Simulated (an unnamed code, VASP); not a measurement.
# TaRu in two plane-wave programs

Wanted: the spread between two codes on one cell, functional and k mesh. The cell is taken from a series of runs on this material, whose earlier steps may have relaxed, scaled, displaced or heated it; both programs get it as it stands.

Program: the unnamed code. Level of theory: plane waves, with VASP 6.6.1 beside it; PBEsol. Results are calculated unless marked as measured.

### Step 1. Starting point

Symmetry: P4/mmm, No. 123, tetragonal system. The conventional cell has a = 3.021 Å, b = 3.021 Å, c = 3.391 Å, α = 90.00°, β = 90.00°, γ = 90.00°. Nearest to Ta lie 8 Ru at 2.73 Å and 4 Ta at 3.02 Å. Nearest to Ru lie 8 Ta at 2.73 Å and 4 Ru at 3.02 Å. Farther neighbours are not listed.

As a file:

```
Ta Ru
1.0
     3.02142    0.00000    0.00000
     0.00000    3.02142    0.00000
     0.00000    0.00000    3.39143
Ta Ru
1 1
Direct
  0.50000 0.50000 0.50000
  0.00000 0.00000 0.00000
```

### Step 2. VASP: relaxation of cell and atoms, PBEsol

The relaxed volume is the usual yardstick between codes: in a stiff, nearly cubic crystal its relative difference is about their pressure difference at one cell divided by the bulk modulus.

Lines of VASP's logs that name or quote its potential files are left out.

File INCAR:

```
SYSTEM = TaRu
PREC = Accurate
ENCUT = 500
EDIFF = 1E-07
NELM = 120
ISMEAR = 1
SIGMA = 0.2
LREAL = .FALSE.
ALGO = Normal
GGA = PS
NBANDS = 18
LASPH = .TRUE.
LORBIT = 11
LWAVE = .FALSE.
LCHARG = .FALSE.
ISIF = 3
IBRION = 2
NSW = 80
EDIFFG = -0.005
GGA_COMPAT = .FALSE.
NELMIN = 4
```

File POSCAR:

```
TaRu
1.0
    3.0214220000      0.0000000000      0.0000000000
    0.0000000000      3.0214220000      0.0000000000
    0.0000000000      0.0000000000      3.3914260000
Ta Ru
1 1
Direct
    0.5000000000      0.5000000000      0.5000000000
    0.0000000000      0.0000000000      0.0000000000
```

File KPOINTS:

```
Automatic mesh
0
Gamma
10 10 8
0 0 0
```

Potentials, in the order of the species: Ta_pv and Ru_pv (PBE family, release 64).

On the command line:

```console
mpirun -np 1 vasp_std
```

Numbers of over 12 decimals in the logs are rounded to 6 here.

What it wrote:

```text
[banner, memory and clock lines left out]
running    1 mpi-ranks, on    1 nodes
 distrk:  each k-point on    1 cores,    1 groups
 distr:  one band on    1 cores,    1 groups

 POSCAR found type information on POSCAR TaRu
 POSCAR found :  2 types and       2 ions
|                                                                             |
|               ----> ADVICE to this user running VASP <----                  |
|                                                                             |
|     You enforced a specific xc type in the INCAR file but a different       |
|     [... a line on the potential file left out ...]
|     I HOPE YOU KNOW WHAT YOU ARE DOING!                                     |
|                                                                             |

 LDA part: xc-table for (Slater+PW92), standard interpolation
 POSCAR, INCAR and KPOINTS ok, starting setup
 FFT: planning ... GRIDC
 FFT: planning ... GRID_SOFT
 FFT: planning ... GRID
 WAVECAR not read
 entering main loop
       N       E                     dE             d eps       ncg     rms          rms(c)
DAV:   1     0.217533710758E+03    0.21753E+03   -0.14238E+04  3780   0.140E+03
DAV:   2    -0.193304706672E+02   -0.23686E+03   -0.23348E+03  4270   0.419E+02
DAV:   3    -0.245236686970E+02   -0.51932E+01   -0.51172E+01  4298   0.629E+01
DAV:   4    -0.245763859496E+02   -0.52717E-01   -0.52664E-01  4270   0.605E+00
DAV:   5    -0.245774450289E+02   -0.10591E-02   -0.10590E-02  4570   0.732E-01    0.195E+01
DAV:   6    -0.235766122070E+02    0.10008E+01   -0.23182E+00  3940   0.138E+01    0.781E+00
DAV:   7    -0.234960753979E+02    0.80537E-01   -0.23408E+00  3954   0.874E+00    0.460E+00
DAV:   8    -0.232961125306E+02    0.19996E+00   -0.11557E+00  3960   0.681E+00    0.747E-01
DAV:   9    -0.232919477496E+02    0.41648E-02   -0.13941E-02  4022   0.109E+00    0.197E-01
DAV:  10    -0.232917962319E+02    0.15152E-03   -0.38510E-04  4890   0.175E-01    0.553E-02
DAV:  11    -0.232917942813E+02    0.19506E-05   -0.24443E-05  4016   0.358E-02    0.212E-02
DAV:  12    -0.232917934412E+02    0.84015E-06   -0.71094E-06  4146   0.187E-02    0.243E-03
DAV:  13    -0.232917932425E+02    0.19869E-06   -0.22131E-07  3664   0.380E-03    0.916E-04
DAV:  14    -0.232917932727E+02   -0.30276E-07   -0.27538E-08  1992   0.112E-03
   1 F= -.23291793E+02 E0= -.23289607E+02  d E =-.232918E+02
 curvature:   0.00 expect dE= 0.000E+00 dE for cont linesearch  0.000E+00
 trial: gam= 0.00000 g(F)=  0.000E+00 g(S)=  0.109E-03 ort = 0.000E+00 (trialstep = 0.100E+01)
 search vector abs. value=  0.109E-03
 bond charge predicted
       N       E                     dE             d eps       ncg     rms          rms(c)
DAV:   1    -0.232949701177E+02   -0.31769E-02   -0.60316E-02  3798   0.275E+00    0.535E-01
DAV:   2    -0.232957955053E+02   -0.82539E-03   -0.60856E-02  3992   0.155E+00    0.492E-01
DAV:   3    -0.232917756905E+02    0.40198E-02   -0.22002E-02  3986   0.899E-01    0.830E-02
DAV:   4    -0.232916876173E+02    0.88073E-04   -0.69992E-04  3924   0.231E-01    0.421E-02
DAV:   5    -0.232916915399E+02   -0.39226E-05   -0.10049E-05  4086   0.266E-02    0.223E-02
DAV:   6    -0.232916921384E+02   -0.59851E-06   -0.72668E-06  4308   0.188E-02    0.252E-03
DAV:   7    -0.232916922548E+02   -0.11637E-06   -0.35463E-07  4348   0.507E-03    0.154E-03
DAV:   8    -0.232916922838E+02   -0.29040E-07   -0.26051E-08  1952   0.140E-03
   2 F= -.23291692E+02 E0= -.23289477E+02  d E =0.100989E-03
 trial-energy change:    0.000101  1 .order    0.000098   -0.000109    0.000306
 step:   0.2555(harm=  0.2625)  dis= 0.00000  next Energy=   -23.291807 (dE=-0.139E-04)
 bond charge predicted
       N       E                     dE             d eps       ncg     rms          rms(c)
DAV:   1    -0.232936165902E+02   -0.19243E-02   -0.33360E-02  3792   0.204E+00    0.402E-01
DAV:   2    -0.232940279646E+02   -0.41137E-03   -0.33352E-02  3994   0.115E+00    0.363E-01
DAV:   3    -0.232918472205E+02    0.21807E-02   -0.11850E-02  3980   0.665E-01    0.613E-02
DAV:   4    -0.232917997716E+02    0.47449E-04   -0.38162E-04  3932   0.171E-01    0.316E-02
DAV:   5    -0.232918039313E+02   -0.41596E-05   -0.56097E-06  4078   0.197E-02    0.166E-02
DAV:   6    -0.232918068069E+02   -0.28757E-05   -0.41859E-06  4278   0.142E-02    0.188E-03
DAV:   7    -0.232918067213E+02    0.85641E-07   -0.18066E-07  3428   0.368E-03
   3 F= -.23291807E+02 E0= -.23289613E+02  d E =-.134485E-04
 curvature:  -0.13 expect dE=-0.103E-06 dE for cont linesearch -0.384E-07
 trial: gam=-0.04464 g(F)=  0.315E-64 g(S)=  0.786E-06 ort = 0.564E-05 (trialstep = 0.851E+00)
 search vector abs. value=  0.499E-06
 reached required accuracy - stopping structural energy minimisation
```

From OUTCAR (step 2):

```text
ion  position               nearest neighbor table
   1  0.500  0.500  0.500-   2 2.73   2 2.73   2 2.73   2 2.73   2 2.73   2 2.73   2 2.73   2 2.73

  LATTYP: Found a simple tetragonal cell.
 ALAT       =     3.0214220000
 C/A-ratio  =     1.1224602191

 Subroutine GETGRP returns: Found 16 space group operations
 (whereof 16 operations were pure point group operations)

The static configuration has the point symmetry D_4h.

 Found    105 irreducible k-points:

   k-points           NKPTS =    105   k-points in BZ     NKDIM =    105   number of bands    NBANDS=     18

   dimension x,y,z NGX =    24 NGY =   24 NGZ =   28
   dimension x,y,z NGXF=    48 NGYF=   48 NGZF=   56

   ENCUT  =  500.0 eV  36.75 Ry    6.06 a.u.   5.51  5.51  6.18*2*pi/ulx,y,z

   NELECT =      25.0000    total number of electrons

 k-points in reciprocal lattice and weights: Automatic mesh
   0.00000000  0.00000000  0.00000000       0.001
   0.10000000  0.00000000  0.00000000       0.005
   0.20000000  0.00000000  0.00000000       0.005
   0.30000000  0.00000000  0.00000000       0.005
   0.40000000  0.00000000  0.00000000       0.005
   0.50000000  0.00000000  0.00000000       0.003
   0.10000000  0.10000000  0.00000000       0.005
   0.20000000  0.10000000  0.00000000       0.010
   0.30000000  0.10000000  0.00000000       0.010
[...]
0.50000000  0.40000000  0.50000000       0.005
   0.50000000  0.50000000  0.50000000       0.001

 average (electrostatic) potential at core
       1 -33.4511       2 -70.3606

 E-fermi :   9.4529

 k-point     1 :       0.0000    0.0000    0.0000
  band No.  band energies     occupation
    ...
      8       3.4169      2.00000
      9       3.6742      2.00000
     10       7.0233      2.00000
     11       7.0233      2.00000
     12       7.9856      2.00000
     13       9.8113     -0.02947
     14      11.3096     -0.00000
     15      13.9088      0.00000
     16      14.0300      0.00000
     17      14.0300      0.00000
    ...

 k-point     2 :       0.1000    0.0000    0.0000
  band No.  band energies     occupation
    ...
      8       3.5690      2.00000
      9       3.8528      2.00000
     10       6.9691      2.00000
     11       7.1094      2.00000
     12       7.9156      2.00000
     13       9.8539     -0.01573
     14      11.1698     -0.00000
     15      12.7870     -0.00000
     16      13.2636     -0.00000
     17      13.8527      0.00000
    ...

 k-point     3 :       0.2000    0.0000    0.0000
  band No.  band energies     occupation
    ...
      8       3.9631      2.00000
      9       4.3672      2.00000
     10       6.8499      2.00000
     11       7.3544      2.00000
     12       7.7487      2.00000
     13       9.6493     -0.04628
     14      11.1072     -0.00000
     15      11.1948     -0.00000
     16      12.0588     -0.00000
     17      13.3758     -0.00000
    ...

  Total       -0.0001163     -0.0001163      0.0057059      0.0000000      0.0000000     -0.0000000
  in kB       -0.0060156     -0.0060156      0.2950684      0.0000000      0.0000000     -0.0000000
  external PRESSURE =       0.0943458 kB  Pullay stress =       0.0000000 kB

  energy-cutoff  :      500.00
  volume of cell :       30.98
      direct lattice vectors                 reciprocal lattice vectors
     3.022106950  0.000000000  0.000000000     0.330894974  0.000000000  0.000000000
     0.000000000  3.022106950  0.000000000     0.000000000  0.330894974  0.000000000
    -0.000000000 -0.000000000  3.392314636     0.000000000  0.000000000  0.294783977

 POSITION                                       TOTAL-FORCE (eV/Angst)
 -----------------------------------------------------------------------------------
      1.51105      1.51105      1.69616         0.000000      0.000000      0.000000
      0.00000      0.00000      0.00000        -0.000000     -0.000000      0.000000
 -----------------------------------------------------------------------------------
    total drift:                                0.000000      0.000000     -0.000000

  FREE ENERGIE OF THE ION-ELECTRON SYSTEM (eV)
  ---------------------------------------------------
  free  energy   TOTEN  =       -23.2918067213 eV

  energy  without entropy=      -23.2852251518  energy(sigma->0) =      -23.28961286

 reached required accuracy - stopping structural energy minimisation

 total charge
# of ion       s       p       d       tot
------------------------------------------
    1        0.386   6.221   2.273   8.880
    2        0.409   6.286   6.077  12.772
--------------------------------------------------
tot          0.795  12.508   8.350  21.653

[... 3 further parts left out ...]
```

The run keeps the 16 symmetry operations of its start, so it cannot find a distortion of lower symmetry.

### Step 3. The unnamed code: relaxation of cell and atoms, PBEsol

The unnamed code runs on its PAW soft_1 files.

The same cell, functional, mesh and smearing now go to the unnamed code, which takes its cutoff from its data sets.

File input.yaml:

```yaml
crystal:
  lattice:
    - [3.0214223658, 0.0, 0.0]
    - [0.0, 3.0214223658, 0.0]
    - [0.0, 0.0, 3.3914264386]
  atoms:
    - { symbol: Ta, position: [0.5, 0.5, 0.5] }
    - { symbol: Ru, position: [0.0, 0.0, 0.0] }
kpoints:
  mp_grid: { grid: [10, 10, 8] }
hamiltonian:
  xc: pbesol
  pseudopotentials: { kind: paw, paw: { folder: soft_1 }, xc_functional: pbe }
scf:
  occupations: { method: methfessel_paxton, width: 0.2 }
output:
  forces: true
  stress: true
  eigenvalues: true
relax:
  adjacent_minimum: "off"
  f_tol: 0.001
  max_steps: 60
  cell: { stress_tol: 0.01 }
```

On the command line:

```console
dft run input.yaml --threads 4 --pin off --max-ram 12288MiB --backend cpu --events-out ev --progress --plain --runs-dir out
```

What it wrote:

```text
Engine: dft, aarch64-unknown-linux-gnu
Pseudopotentials: kind: paw
Pseudopotential: Ta, paw, valence charge 13, recommended cutoff 420 eV (normal), soft_1/Ta.paw
Pseudopotential: Ru, paw, valence charge 16, recommended cutoff 420 eV (normal), soft_1/Ru.paw
Functional definition: PBEsol
  exchange = pbesol_x
  correlation = pbesol_c
Crystal: 2 atoms, lattice volume = 30.960 Å³
Basis set: ecut = 420 eV, 595 PW (Γ), exchange–correlation on 48×48×48 points (8 copies of the dense FFT grid, shifted against one another)
Bands: 19, of which v1, the nominal top of the filled ones, is band 15 counted from 1 (14 counted from 0)
Symmetry: 16 space group operations
Space group: P4/mmm (ITA 123), of the structure as read, at distance tolerance 3.1e-5 Å
k-points: 105 of 800
Non-local potential: Ta, projectors of the file, l = 0: 3, l = 1: 2, l = 2: 2, l = 3: 1
Non-local potential: Ru, projectors of the file, l = 0: 3, l = 1: 2, l = 2: 2, l = 3: 1
PAW form: soft (Blöchl's): semilocal exchange-correlation on the pseudo side does not see the compensation charge
PAW frozen core: Ta, regenerated for the run's functional, and the local potential with it (the file was generated under x = pbe(κ = 0.804, μ = 0.219515), c = pbe(β = 0.066725))
PAW frozen core: Ru, regenerated for the run's functional, and the local potential with it (the file was generated under x = pbe(κ = 0.804, μ = 0.219515), c = pbe(β = 0.066725))
PAW one-centre angular grid: Ta, 590 points (default); XC on 64 Gauss nodes
PAW one-centre angular grid: Ru, 590 points (default); XC on 64 Gauss nodes
Initial density: superposition of atomic densities (chi_scale 0.1, normalization cell, long waves kept (reshape's long-wave potential 0.00 eV rms))
Initial wavefunctions: pseudopotential atomic-orbital guess
Functional: x = pbesol(κ = 0.804, μ = 0.123457), c = pbesol(β = 0.046)
SCF iter   1: F=—  HF=-15628.663829 eV  |F-HF|=—  |Δ(HF+E_count)|=         —  Δρ=2.48e-1  dr2=3.18e1  ethr=3.10e-3  ⟨swp⟩=4.9  Hψ=7813  notcnv=0
preconditioner: auto → none  [metal: Δε(μ)=0.013 eV  Ē_g=5.821 eV  σ=0.200 eV  W_gap=0.06  n_scr=6 (ndim 8)  ℏωp=24.1 eV  f_vac=0.000  D(μ)=1.89/eV (n_scr^D=18)  sad-step TF]
SCF iter   2: F=—  HF=-15626.464584 eV  |F-HF|=—  |Δ(HF+E_count)|=    2.20e0  S|Δr|=    0.00e0  Δρ=1.72e-1  dr2=1.65e1  ethr=3.10e-3  ⟨swp⟩=2.3  Hψ=4261  notcnv=0  defer=18
SCF iter   3: F=—  HF=-15624.550489 eV  |F-HF|=—  |Δ(HF+E_count)|=    1.91e0  S|Δr|=    0.00e0  Δρ=2.14e-2  dr2=1.12e-1  ethr=3.10e-3  ⟨swp⟩=2.8  Hψ=3920  notcnv=0  defer=18
SCF iter   4: F=—  HF=-15624.538079 eV  |F-HF|=—  |Δ(HF+E_count)|=   1.24e-2  S|Δr|=    0.00e0  Δρ=4.44e-3  dr2=7.19e-3  ethr=3.87e-4  ⟨swp⟩=1.3  Hψ=2833  notcnv=0  defer=3
SCF iter   5: F=—  HF=-15624.536851 eV  |F-HF|=—  |Δ(HF+E_count)|=   1.23e-3  S|Δr|=    0.00e0  Δρ=1.05e-3  dr2=3.69e-4  ethr=2.48e-5  ⟨swp⟩=2.4  Hψ=2950  notcnv=0  defer=2
SCF iter   6: F=—  HF=-15624.536749 eV  |F-HF|=—  |Δ(HF+E_count)|=   1.02e-4  S|Δr|=    0.00e0  Δρ=2.08e-4  dr2=1.06e-5  ethr=1.27e-6  ⟨swp⟩=2.3  Hψ=2919  notcnv=0  defer=2
SCF iter   7: F=—  HF=-15624.536750 eV  |F-HF|=—  |Δ(HF+E_count)|=   1.38e-6  S|Δr|=    0.00e0  Δρ=4.45e-5  dr2=4.42e-7  ethr=3.65e-8  ⟨swp⟩=2.4  Hψ=3017  notcnv=0  defer=2
SCF iter   8: F=-15624.536750 eV  HF=-15624.536750 eV  |F-HF|=2.69e-8  |Δ(HF+E_count)|=   5.40e-8  S|Δr|=    0.00e0  Δρ=1.12e-5  dr2=3.37e-8  ethr=3.45e-10  ⟨swp⟩=5.1  Hψ=8726  notcnv=0
SCF 1 converged in 8 iterations: F = -15624.536750 eV  dr2 = 3.37e-8
  greatest PAW one-centre occupation: 1.000 electrons in one spin orbital (limit 2), on the Ru atom at site 1 (counted from 0), in its partial waves of l = 0
relax step   1: F+E_penalty+E_count = -15624.53674982 eV  Δ(F+E_penalty+E_count) = +0.000e0 eV  max|allowed force component| = 1.381e-30 eV/Å  Δτ_max = 0.0000 Å  P = +0.009 GPa  Ω = 30.960 Å³  (8 SCF iters, dr2 threshold 1.00e-7 eV, accepted)
[...]
relax step   2: F+E_penalty+E_count = -15624.53674683 eV  Δ(F+E_penalty+E_count) = +2.989e-6 eV  max|allowed force component| = 3.550e-29 eV/Å  Δτ_max = 0.0000 Å  P = -0.022 GPa  Ω = 30.964 Å³  energy of the carried Pulay correction = -2.861e-6 eV  (4 SCF iters, dr2 threshold 4.54e-10 eV, rejected (line search))
[...]
relax step   3: F+E_penalty+E_count = -15624.53674901 eV  Δ(F+E_penalty+E_count) = +8.058e-7 eV  max|allowed force component| = 9.861e-32 eV/Å  Δτ_max = 0.0000 Å  P = -0.001 GPa  Ω = 30.961 Å³  energy of the carried Pulay correction = -9.111e-7 eV  (6 SCF iters, accepted)
[...]
relax step   4: F+E_penalty+E_count = -15624.53674923 eV  Δ(F+E_penalty+E_count) = -2.133e-7 eV  max|allowed force component| = 1.381e-30 eV/Å  Δτ_max = 0.0000 Å  P = -0.001 GPa  Ω = 30.961 Å³  stress off target by 1.07e-3 GPa  SCF on the basis re-selected at this cell (its energy is not comparable with the rows above)  (7 SCF iters)
basis re-selected at this cell: Δ(F+E_penalty+E_count) = -2.133e-7 eV, ΔP = -0.000 GPa vs the last step (what re-selecting the basis moved, of the pressure what is left beyond the Pulay correction that the steps carried, after the strain that the cell walked since its last selection, with what the two solves' SCF thresholds leave and, on support functions, any second-order correction that the steps lacked; it is no m [...]
SCF converged after 7 iterations
Stability not checked: this state was not tested for a lower state beside it, because cold or Methfessel-Paxton smearing, or corrected tetrahedra, fill the levels in a way that the test cannot read (fill_not_monotonic; see scf.lower_state_search)
Free energy (F): -15624.536749 eV
Harris-Foulkes:  -15624.536749 eV  (|F-HF|=5.46e-12)
Internal energy: -15624.530220 eV  (E = F + TS)
E sigma→0 (E₀):  -15624.535117 eV
Entropy (-TS):   -0.006529 eV (-3.264 meV/atom)
Fermi energy:    21.622039 eV
--- Per-component energies (eV) ---
  E_band       = -166.146557
  E_kinetic    = 853.531433
  E_local      = -1907.008607  (includes V_loc(G=0)·N_el)
  E_nonlocal   = 407.284752
  E_hartree    = 660.626516
  E_xc         = -488.336429
  E_vxc        = -448.540718  (∫ρ·V_xc dr)
  E_paw        = -11621.975518  (= ΣΔE_a)
  E_vpaw       = -392.667203  (= ΣTr[D̂ρ^β])
  E_aug_tail   = 0.000738  (compensation charges beyond the density's cutoff)
  E_ewald      = -3529.120114
  E_core_change = 0.467009  (= ΣΔE_core)
  E_smearing   = -0.006529  (= −TS)
  E_closure    = -0.000000  (closes the sum)
  Σ components = -15624.536749   (vs F -15624.536749, Δ=0.00e0)
--- Forces (eV/Å), atoms counted from 1 ---
  atom   1  Ta     0.00000000    -0.00000000     0.00000000
  atom   2  Ru     0.00000000    -0.00000000     0.00000000
  max |Σ_I F_I| component: 3.55e-30 eV/Å
--- Stress (GPa, compression-positive) ---
       -0.000629       0.000000       0.000000
        0.000000      -0.000629       0.000000
        0.000000       0.000000      -0.001067
  P = ⅓ Tr σ = -0.0008 GPa (-0.008 kbar)
--- Band table (eV; the first three rows and the last of 105) ---
  k-point 0: bands = [... 11 lower, 19.1868, 19.1868, 20.1494, 21.9809, 23.4820, 26.0921, 26.2117, 26.2117]
  k-point 1: bands = [... 11 lower, 19.2404, 19.2404, 20.2303, 21.6204, 23.4122, 25.4201, 25.4201, 25.9162]
  k-point 2: bands = [... 11 lower, 19.4046, 19.4046, 20.4436, 20.7197, 23.0266, 24.0576, 24.0576, 25.4817]
  k-point 104: bands = [... 11 lower, 18.2727, 19.0122, 19.0122, 21.2259, 21.9778, 25.3747, 27.0143, 29.3616]
--- Relaxed structure (3 steps of the walk, 2 accepted, 1 SCFs on fresh bases) ---
  F+E_penalty+E_count = -15624.53674923 eV   max|allowed force component| = 1.381e-30 eV/Å   (the final SCF, on the basis selected at the relaxed cell)
  cell:  # Å, volume = 30.9614 Å³
    - [3.021528, 0, 0.0]
    - [0, 3.021528, 0.0]
    - [0.0, 0.0, 3.391310]
  atoms:
    - { symbol: Ta, position: [0.5, 0.5, 0.5] }
    - { symbol: Ru, position: [0.0, 0.0, 0.0] }
```

Wall time 4.2 s (4 threads of Arm Neoverse V1, shared host); peak memory 0.38 GiB.

The column dr2 measures how far the density is from self-consistency, as an energy; F and HF (Harris–Foulkes) agree once it is small.

### Step 4. Comparison

Known differences besides the potentials themselves: the data sets hold 29 valence electrons in the unnamed code (on its PAW soft_1 files) and 25 in VASP; the cutoff is 420 eV in the unnamed code and 500 eV in VASP; the unnamed code makes its cores anew for this functional, VASP keeps those of its PBE data sets; the unnamed code adds a Pulay correction to the stress that steers its cell, VASP none. Total energies have different zeros and are not compared.

Compared:

```tsv
quantity	unnamed code	VASP	difference
volume (Å³)	30.96	30.98	-0.07 %
edge a after relaxation, in the typed setting (Å)	3.022	3.022	-0.02 %
edge c after relaxation, in the typed setting (Å)	3.391	3.392	-0.03 %
```

### Step 5. Summary of results

```json
{
 "difference in volume (relaxation of cell and atoms, PBEsol)": "-0.068 %"
}
```

**Reading.** The difference in volume is -0.068 % (relaxation of cell and atoms, PBEsol), within the 1.2 % picked in this series as the mark of a large difference, as far as the stopping tolerances let one tell. The data sets hold unlike numbers of valence electrons (29 in the unnamed code and 25 in VASP), so part of the differences may come from the potentials. Such differences can come from data sets, numerical settings and the points named under the comparisons, not from the functional's error against experiment.

[Lines on the potential files, build, host, timing and source positions are cut from VASP's logs without a mark.]

[Logs are printed without paths, hosts, clocks, repeated set-up lines and the standing remarks that a program may print on its own settings, such as how far it seeks lower states.]

[Hosts, paths, dates, database ids (printed as entryN), source tags and the programs' standing remarks are cut or masked in the printed files.]

[VASP runs that did not converge can be left out without a line of their own.]
